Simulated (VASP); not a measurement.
# How precision settings and SCF threshold change a VASP run on RbCu4S4

Aim: find what the precision settings and SCF threshold change for RbCu4S4, and what they cost. The atoms are off their equilibrium sites, so that forces can be compared too. The series runs use LDA, on a cell relaxed with PBE. The precision settings tried: PREC = Low; PREC = Medium; PREC = Normal; PREC = Single; PREC = Accurate; LREAL = Auto; ADDGRID = .TRUE.; LASPH = .TRUE.. The SCF threshold tried: EDIFF = 0.01; EDIFF = 0.001; EDIFF = 1E-04; EDIFF = 1E-05; EDIFF = 1E-06; EDIFF = 1E-08. The cell is invented: it takes the structure of a Materials Project entry for NaCu4S4 (space group 164 there), with some of its atoms replaced by other elements, volume scaled by an estimate. It may not be a known or stable phase.

Main program and level: VASP 6.6.1; PBE, no spin polarisation; plane waves and PAW (Rb_sv, Cu, S), in the first sound run; inputs show where later runs differ.

## 1. Set-up

Before any relaxation, the start is as follows. The structure is trigonal, space group P-3m1 (No. 164). Conventional cell: a = 3.950 Å, b = 3.950 Å, c = 12.544 Å, α = 90.00°, β = 90.00°, γ = 120.00°. Rb has 6 S at 3.03 Å nearest. Nearest to Cu lie 4 S at 2.41 to 2.42 Å. Nearest to Cu lie 3 S at 2.31 Å. Nearest to S lie 1 S at 2.18 Å and 3 Cu at 2.41 Å. Nearest to S lie 4 Cu at 2.31 to 2.42 Å and 3 Rb at 3.03 Å. It derives from NaCu4S4. it takes the structure of a Materials Project entry for NaCu4S4 (space group 164 there), with some of its atoms replaced by other elements, volume scaled by an estimate. Farther neighbours and most contacts between anions are not listed.

## 2. Relaxation of the start cell

Properties are meant for the cell that this level of theory prefers, so cell and atoms are relaxed first (ISIF = 3) until forces and stress are small; EDIFFG sets the threshold. PBE, the usual starting point, adds the gradient of the density.

The input, INCAR:

```
SYSTEM = RbCu4S4
PREC = Accurate
ENCUT = 400
EDIFF = 1E-06
NELM = 100
ISMEAR = -1
SIGMA = 0.05
LREAL = .FALSE.
ALGO = Normal
GGA = PE
LORBIT = 11
LWAVE = .FALSE.
LCHARG = .FALSE.
KPAR = 4
IBRION = 2
NSW = 60
ISIF = 3
EDIFFG = -0.01
```

The input, POSCAR:

```
RbCu4S4
1.0
    3.9495470000      0.0000000000      0.0000000000
   -1.9747730000      3.4204080000      0.0000000000
    0.0000000000      0.0000000000     12.5442810000
Rb Cu S
1 4 4
Direct
    0.0000000000      0.0000000000      0.5000000000
    0.6666666700      0.3333333300      0.8518258400
    0.3333333300      0.6666666700      0.1481741600
    0.3333333300      0.6666666700      0.6878761100
    0.6666666700      0.3333333300      0.3121238900
    0.0000000000      0.0000000000      0.9129246700
    0.0000000000      0.0000000000      0.0870753300
    0.6666666700      0.3333333300      0.6585191300
    0.3333333300      0.6666666700      0.3414808700
```

The input, KPOINTS:

```
Automatic mesh
0
Gamma
7 7 2
0 0 0
```

PAW data sets: Rb_sv, Cu and S (PBE family, release 64).

Run with:

```console
mpirun -np 4 vasp_std
```

What it wrote:

```text
[banner, memory and clock lines left out]
running    4 mpi-ranks, on    1 nodes
 distrk:  each k-point on    1 cores,    4 groups
 distr:  one band on    1 cores,    1 groups

 POSCAR found type information on POSCAR RbCuS
 POSCAR found :  3 types and       9 ions
 LDA part: xc-table for (Slater+PW92), standard interpolation
 POSCAR, INCAR and KPOINTS ok, starting setup
 FFT: planning ... GRIDC
 FFT: planning ... GRID_SOFT
 FFT: planning ... GRID
 WAVECAR not read
 entering main loop
       N       E                     dE             d eps       ncg     rms          rms(c)
DAV:   1     0.689605073498E+03    0.68961E+03   -0.27635E+04  1472   0.164E+03
DAV:   2     0.654083060122E+02   -0.62420E+03   -0.60464E+03  1480   0.408E+02
DAV:   3    -0.313370852789E+02   -0.96745E+02   -0.93456E+02  2100   0.183E+02
DAV:   4    -0.398258297530E+02   -0.84887E+01   -0.83755E+01  2512   0.574E+01
DAV:   5    -0.400437031086E+02   -0.21787E+00   -0.21691E+00  2530   0.994E+00    0.234E+01
DAV:   6    -0.405082595354E+02   -0.46456E+00   -0.99227E+01  2330   0.171E+02    0.180E+01
DAV:   7    -0.347483874626E+02    0.57599E+01   -0.26409E+01  2040   0.940E+01    0.834E+00
DAV:   8    -0.352384264502E+02   -0.49004E+00   -0.10506E+01  2408   0.476E+01    0.618E+00
DAV:   9    -0.353119244905E+02   -0.73498E-01   -0.67645E+00  2328   0.554E+01    0.586E+00
DAV:  10    -0.348296792958E+02    0.48225E+00   -0.19329E+00  2274   0.330E+01    0.110E+00
DAV:  11    -0.348659261567E+02   -0.36247E-01   -0.31174E-01  2198   0.764E+00    0.870E-01
DAV:  12    -0.348654487826E+02    0.47737E-03   -0.11082E-01  1952   0.804E+00    0.570E-01
DAV:  13    -0.348645585697E+02    0.89021E-03   -0.39318E-02  2184   0.517E+00    0.208E-01
DAV:  14    -0.348643614581E+02    0.19711E-03   -0.51945E-03  2174   0.766E-01    0.122E-01
DAV:  15    -0.348643072171E+02    0.54241E-04   -0.71424E-04  2240   0.279E-01    0.911E-02
DAV:  16    -0.348642060966E+02    0.10112E-03   -0.50010E-04  2456   0.734E-01    0.149E-02
DAV:  17    -0.348642269548E+02   -0.20858E-04   -0.21373E-04  2256   0.103E-01    0.252E-02
DAV:  18    -0.348642266213E+02    0.33346E-06   -0.12838E-04  1798   0.359E-01    0.236E-02
DAV:  19    -0.348642218107E+02    0.48106E-05   -0.26690E-05  2030   0.120E-01    0.103E-02
DAV:  20    -0.348642204761E+02    0.13345E-05   -0.36326E-06  1136   0.645E-02    0.212E-03
DAV:  21    -0.348642206122E+02   -0.13610E-06   -0.16470E-06   976   0.287E-02
   1 F= -.34864221E+02 E0= -.34847368E+02  d E =-.348642E+02
 curvature:   0.00 expect dE= 0.000E+00 dE for cont linesearch  0.000E+00
 trial: gam= 0.00000 g(F)=  0.275E+00 g(S)=  0.471E-01 ort = 0.000E+00 (trialstep = 0.100E+01)
 search vector abs. value=  0.323E+00
 bond charge predicted
       N       E                     dE             d eps       ncg     rms          rms(c)
DAV:   1    -0.352750699364E+02   -0.41085E+00   -0.22902E+01  1858   0.282E+01    0.467E+00
DAV:   2    -0.352678791374E+02    0.71908E-02   -0.30916E+00  2196   0.278E+01    0.250E+00
DAV:   3    -0.351813735202E+02    0.86506E-01   -0.82485E-01  2034   0.270E+01    0.186E+00
DAV:   4    -0.351620484280E+02    0.19325E-01   -0.43154E-01  2112   0.167E+01    0.130E+00
DAV:   5    -0.351441395155E+02    0.17909E-01   -0.13324E-01  2176   0.748E+00    0.665E-01
DAV:   6    -0.351422948972E+02    0.18446E-02   -0.36771E-02  2082   0.278E+00    0.253E-01
DAV:   7    -0.351415039065E+02    0.79099E-03   -0.93979E-03  2168   0.157E+00    0.965E-02
DAV:   8    -0.351415335557E+02   -0.29649E-04   -0.91547E-04  2268   0.256E-01    0.512E-02
DAV:   9    -0.351415275457E+02    0.60100E-05   -0.99596E-05  2256   0.198E-01    0.278E-02
DAV:  10    -0.351415333169E+02   -0.57712E-05   -0.34789E-05  2312   0.583E-02    0.959E-03
DAV:  11    -0.351415318130E+02    0.15038E-05   -0.69276E-06  2018   0.274E-02    0.966E-03
DAV:  12    -0.351415316691E+02    0.14392E-06   -0.93960E-07   940   0.201E-02
   2 F= -.35141532E+02 E0= -.35125212E+02  d E =-.277311E+00
[... from here on, the cycles between the ionic steps are left out ...]
   3 F= -.35370054E+02 E0= -.35354550E+02  d E =-.505833E+00
   4 F= -.35374132E+02 E0= -.35358770E+02  d E =-.509911E+00
   5 F= -.35525946E+02 E0= -.35509722E+02  d E =-.151814E+00
   6 F= -.35533421E+02 E0= -.35516985E+02  d E =-.159289E+00
   7 F= -.35583643E+02 E0= -.35567269E+02  d E =-.502222E-01
   8 F= -.35609702E+02 E0= -.35593427E+02  d E =-.762806E-01
   9 F= -.35643801E+02 E0= -.35627708E+02  d E =-.340997E-01
  10 F= -.35663119E+02 E0= -.35647753E+02  d E =-.534171E-01
  11 F= -.35663212E+02 E0= -.35647787E+02  d E =-.535101E-01
  12 F= -.35669848E+02 E0= -.35654483E+02  d E =-.663661E-02
  13 F= -.35670725E+02 E0= -.35655391E+02  d E =-.751348E-02
  14 F= -.35670751E+02 E0= -.35655411E+02  d E =-.753913E-02
  15 F= -.35672645E+02 E0= -.35657315E+02  d E =-.189397E-02
  16 F= -.35673498E+02 E0= -.35658193E+02  d E =-.274696E-02
  17 F= -.35674693E+02 E0= -.35659371E+02  d E =-.119552E-02
  18 F= -.35677009E+02 E0= -.35661640E+02  d E =-.351105E-02
  19 F= -.35675921E+02 E0= -.35660491E+02  d E =-.242276E-02
  20 F= -.35677494E+02 E0= -.35662097E+02  d E =-.399618E-02
  21 F= -.35678529E+02 E0= -.35663023E+02  d E =-.103508E-02
  22 F= -.35678284E+02 E0= -.35662612E+02  d E =-.789758E-03
  23 F= -.35678652E+02 E0= -.35663045E+02  d E =-.115762E-02
  24 F= -.35678697E+02 E0= -.35663140E+02  d E =-.120267E-02
  25 F= -.35678704E+02 E0= -.35663127E+02  d E =-.120994E-02
  26 F= -.35678705E+02 E0= -.35663136E+02  d E =-.121093E-02
  27 F= -.35678702E+02 E0= -.35663140E+02  d E =-.120832E-02
  28 F= -.35678700E+02 E0= -.35663140E+02  d E =-.120571E-02
  29 F= -.35678830E+02 E0= -.35663266E+02  d E =-.130526E-03
  30 F= -.35678841E+02 E0= -.35663273E+02  d E =-.140698E-03
  31 F= -.35678845E+02 E0= -.35663277E+02  d E =-.144741E-03
  32 F= -.35678844E+02 E0= -.35663278E+02  d E =-.143827E-03
  33 F= -.35678845E+02 E0= -.35663279E+02  d E =-.145546E-03
  34 F= -.35678846E+02 E0= -.35663281E+02  d E =-.145885E-03
  35 F= -.35678904E+02 E0= -.35663323E+02  d E =-.583794E-04
  36 F= -.35678912E+02 E0= -.35663317E+02  d E =-.661798E-04
 curvature:  -1.57 expect dE=-0.907E-04 dE for cont linesearch -0.271E-07
 trial: gam= 0.38722 g(F)=  0.410E-04 g(S)=  0.170E-04 ort = 0.200E-05 (trialstep = 0.100E+01)
 search vector abs. value=  0.943E-04
 bond charge predicted
       N       E                     dE             d eps       ncg     rms          rms(c)
DAV:   1    -0.356791618479E+02   -0.25022E-03   -0.10173E-02  2080   0.942E-01    0.133E-01
DAV:   2    -0.356791000018E+02    0.61846E-04   -0.34562E-03  2144   0.103E+00    0.828E-02
DAV:   3    -0.356789688761E+02    0.13113E-03   -0.10117E-03  1984   0.773E-01    0.489E-02
DAV:   4    -0.356789545752E+02    0.14301E-04   -0.33188E-04  2024   0.504E-01    0.269E-02
DAV:   5    -0.356789498021E+02    0.47730E-05   -0.54442E-05  2232   0.139E-01    0.152E-02
DAV:   6    -0.356789486463E+02    0.11558E-05   -0.19869E-05  1922   0.911E-02    0.624E-03
DAV:   7    -0.356789484345E+02    0.21181E-06   -0.68669E-06  1398   0.430E-02
  37 F= -.35678948E+02 E0= -.35663371E+02  d E =-.365089E-04
 trial-energy change:   -0.000037  1 .order   -0.000041   -0.000059   -0.000024
 step:   1.6847(harm=  1.6847)  dis= 0.00174  next Energy=   -35.678961 (dE=-0.494E-04)
 reached required accuracy - stopping structural energy minimisation
```

Elapsed: 12 min, on 4 MPI ranks of Intel Xeon Platinum 8375C at 2.90GHz (Ice Lake), shared host; peak memory 1.2 GiB.

The logs omit lines about the potential files and the build; timing stands in the text.

OUTCAR, selected parts (step 2):

```text
ion  position               nearest neighbor table
   1  0.000  0.000  0.500-   8 3.03   9 3.03   9 3.03   8 3.03   8 3.03   9 3.03   4 3.28   5 3.28
                             4 3.28   5 3.28   4 3.28   5 3.28
   2  0.667  0.333  0.852-   6 2.41   6 2.41   6 2.41   8 2.42
   3  0.333  0.667  0.148-   7 2.41   7 2.41   7 2.41   9 2.42
   4  0.333  0.667  0.688-   8 2.31   8 2.31   8 2.31   1 3.28   1 3.28   1 3.28
   5  0.667  0.333  0.312-   9 2.31   9 2.31   9 2.31   1 3.28   1 3.28   1 3.28
   6  0.000  0.000  0.913-   7 2.18   2 2.41   2 2.41   2 2.41
   7  0.000  0.000  0.087-   6 2.18   3 2.41   3 2.41   3 2.41
   8  0.667  0.333  0.659-   4 2.31   4 2.31   4 2.31   2 2.42   1 3.03   1 3.03   1 3.03
   9  0.333  0.667  0.341-   5 2.31   5 2.31   5 2.31   3 2.42   1 3.03   1 3.03   1 3.03

  LATTYP: Found a hexagonal cell.
 ALAT       =     3.9495470000
 C/A-ratio  =     3.1761315918

 Subroutine GETGRP returns: Found 12 space group operations
 (whereof 12 operations were pure point group operations)

The static configuration has the point symmetry D_3d.

 Found     16 irreducible k-points:

   k-points           NKPTS =     16   k-points in BZ     NKDIM =     16   number of bands    NBANDS=     46

   dimension x,y,z NGX =    28 NGY =   28 NGZ =   84
   dimension x,y,z NGXF=    56 NGYF=   56 NGZF=  168

   ENCUT  =  400.0 eV  29.40 Ry    5.42 a.u.   6.44  6.44 20.46*2*pi/ulx,y,z

   NELECT =      77.0000    total number of electrons

 k-points in reciprocal lattice and weights: Automatic mesh
   0.00000000  0.00000000  0.00000000       0.010
   0.14285714  0.00000000  0.00000000       0.061
   0.28571429  0.00000000  0.00000000       0.061
   0.42857143  0.00000000  0.00000000       0.061
   0.14285714  0.14285714  0.00000000       0.061
   0.28571429  0.14285714  0.00000000       0.122
   0.42857143  0.14285714  0.00000000       0.061
   0.28571429  0.28571429  0.00000000       0.061
   0.00000000  0.00000000  0.50000000       0.010
[...]
0.42857143  0.14285714  0.50000000       0.061
   0.28571429  0.28571429  0.50000000       0.061

 average (electrostatic) potential at core
       1 -35.1835       2 -66.2152       3 -66.2152       4 -66.1833       5 -66.1833
       6 -87.8188       7 -87.8188       8 -87.1048       9 -87.1048

 E-fermi :   4.6939

 k-point     1 :       0.0000    0.0000    0.0000
  band No.  band energies     occupation
    ...
     29       2.5013      2.00000
     30       2.5013      2.00000
     31       3.4805      2.00000
     32       3.8685      2.00000
     33       3.8685      2.00000
     34       4.9262      0.01899
     35       4.9262      0.01899
     36       5.0807      0.00087
     37       5.0807      0.00087
     38       5.3697      0.00000
    ...

 k-point     2 :       0.1429    0.0000    0.0000
  band No.  band energies     occupation
    ...
     33       3.7132      2.00000
     34       4.1190      1.99998
     35       4.2355      1.99979
     36       4.5538      1.88538
     37       4.7449      0.52977
     38       4.7541      0.46136
     39       5.1568      0.00019
     40       6.3980      0.00000
     41       6.6915      0.00000
     42       7.5034      0.00000
    ...

 k-point     3 :       0.2857    0.0000    0.0000
  band No.  band energies     occupation
    ...
     35       3.5403      2.00000
     36       3.8103      2.00000
     37       3.8725      2.00000
     38       4.1720      1.99994
     39       4.6956      0.98276
     40       6.3917      0.00000
     41       7.2537      0.00000
     42       7.9590      0.00000
     43       8.0135      0.00000
     44       8.5729      0.00000
    ...

  Total       -0.0261366     -0.0261366     -0.0463791     -0.0000000      0.0000000      0.0000000
  in kB       -0.2448715     -0.2448715     -0.4345211     -0.0000000      0.0000000      0.0000000
  external PRESSURE =      -0.3080880 kB  Pullay stress =       0.0000000 kB

  energy-cutoff  :      400.00
  volume of cell :      171.01
      direct lattice vectors                 reciprocal lattice vectors
     3.860521216 -0.000000014  0.000000000     0.259032381  0.149552379  0.000000000
    -1.930260132  3.343309419 -0.000000000     0.000000001  0.299104832  0.000000000
    -0.000000000 -0.000000000 13.249495524    -0.000000000  0.000000000  0.075474572

 POSITION                                       TOTAL-FORCE (eV/Angst)
 -----------------------------------------------------------------------------------
     -0.00000     -0.00000      6.62475        -0.000000     -0.000000      0.000000
      1.93026      1.11444     11.46027         0.000000      0.000000     -0.008668
      0.00000      2.22887      1.78922        -0.000000     -0.000000      0.008668
      0.00000      2.22887      9.44112         0.000000      0.000000     -0.000566
      1.93026      1.11444      3.80838        -0.000000     -0.000000      0.000566
     -0.00000     -0.00000     12.19205         0.000000      0.000000     -0.002588
     -0.00000     -0.00000      1.05744        -0.000000     -0.000000      0.002588
      1.93026      1.11444      9.11622        -0.000000     -0.000000      0.002490
      0.00000      2.22887      4.13328        -0.000000      0.000000     -0.002490
 -----------------------------------------------------------------------------------
    total drift:                                0.000000     -0.000000      0.000000

  FREE ENERGIE OF THE ION-ELECTRON SYSTEM (eV)
  ---------------------------------------------------
  free  energy   TOTEN  =       -35.6789484345 eV

  energy  without entropy=      -35.6477929426  energy(sigma->0) =      -35.66337069

 reached required accuracy - stopping structural energy minimisation

 total charge
# of ion       s       p       d       tot
------------------------------------------
    1        1.945   5.348   0.042   7.335
    2        0.364   0.353   9.215   9.932
    3        0.364   0.353   9.215   9.932
    4        0.405   0.354   9.232   9.991
    5        0.405   0.354   9.232   9.991
    6        1.343   2.294   0.000   3.637
    7        1.343   2.294   0.000   3.637
    8        1.311   2.400   0.000   3.711
    9        1.311   2.400   0.000   3.711
--------------------------------------------------
tot          8.791  16.150  36.936  61.877

[... 3 further parts left out ...]
```

This run has no spin polarisation, although Cu can carry a moment. Its electron count is odd, so without a moment it is a metal by construction. The k-mesh is coarse for a metal. LASPH is off, so gradient terms of the non-spherical density inside the spheres are left out; for open d or f shells this can shift gaps and moments. The run keeps the 12 symmetry operations of its start, so it cannot find a distortion of lower symmetry.

The steps of the relaxation (22 of 37):

```csv
step,energy less that of the first step (eV),largest force (eV/Å),pressure (GPa),volume (Å³)
1,0.0000,1.6040,-0.66,169.46
3,-0.5058,0.5203,2.49,164.26
4,-0.5099,0.6308,3.08,163.64
6,-0.6692,0.4682,-0.81,173.94
8,-0.7455,0.7020,0.01,172.12
10,-0.7989,0.1278,0.28,170.76
11,-0.7990,0.1310,0.31,170.82
13,-0.8065,0.0912,-0.29,171.92
15,-0.8084,0.0789,-0.03,171.38
16,-0.8093,0.0991,0.21,170.70
18,-0.8128,0.0674,0.27,170.60
20,-0.8133,0.0773,0.22,170.54
22,-0.8141,0.0075,-0.15,171.72
23,-0.8144,0.0154,-0.21,171.44
25,-0.8145,0.0248,-0.13,171.31
27,-0.8145,0.0286,-0.14,171.25
28,-0.8145,0.0300,-0.08,171.23
30,-0.8146,0.0323,0.02,170.99
32,-0.8146,0.0209,-0.04,171.06
34,-0.8146,0.0217,0.05,171.04
35,-0.8147,0.0205,-0.02,171.07
37,-0.8147,0.0087,-0.03,171.01
```

| conventional cell, symmetrised | before | after | change |
| --- | --- | --- | --- |
| a (Å) | 3.950 | 3.861 | -2.3 % |
| b (Å) | 3.950 | 3.861 | -2.3 % |
| c (Å) | 12.544 | 13.249 | +5.6 % |
| volume (Å³/atom) | 18.83 | 19.00 | +0.9 % |

The atoms that moved most (Å, as changes of fractional coordinates times the final cell):

```
atom     dx     dy      dz  length
  S8  0.000  0.000   0.391   0.391
  S9  0.000  0.000  -0.391   0.391
 Cu5  0.000  0.000  -0.327   0.327
 Cu4  0.000  0.000   0.327   0.327
 Cu2  0.000  0.000   0.174   0.174
 Cu3  0.000  0.000  -0.174   0.174
  S7  0.000  0.000  -0.096   0.096
  S6  0.000  0.000   0.096   0.096
```

Final coordinates:

```
Rb Cu S
1.0
     3.86052    0.00000    0.00000
    -1.93026    3.34331    0.00000
     0.00000    0.00000   13.24950
Rb Cu S
1 4 4
Direct
  0.00000 0.00000 0.50000
  0.66667 0.33333 0.86496
  0.33333 0.66667 0.13504
  0.33333 0.66667 0.71256
  0.66667 0.33333 0.28744
  0.00000 0.00000 0.92019
  0.00000 0.00000 0.07981
  0.66667 0.33333 0.68804
  0.33333 0.66667 0.31196
```

Numbers from this step:

| Quantity | Value |
| --- | --- |
| electrons | 77 |
| bands | 46 |
| irreducible k-points | 16 |
| symmetry operations | 12 |
| free energy (TOTEN) | -35.68 eV |
| energy at zero smearing | -35.66 eV |
| Fermi energy | 4.694 eV |
| pressure | -0.03081 GPa |
| metallic | yes |
| SCF cycles over all ionic steps | 324 |

It ends with a largest force of 0.009 eV/Å and a pressure of -0.03 GPa.

(Continued in part 2 of 4.)

[Lines on the potential files, build, host, timing and source positions are cut from VASP's logs without a mark.]

[Logs are printed without paths, hosts, clocks, repeated set-up lines and the standing remarks that a program may print on its own settings, such as how far it seeks lower states.]

[Hosts, paths, dates, database ids (printed as entryN), source tags and the programs' standing remarks are cut or masked in the printed files.]

[A measured line is paired with the nearest computed mode of its activity, which favours agreement.]

[In band tables of VASP the shares of atoms and orbitals are scaled to a sum of 1 inside the atoms' spheres.]
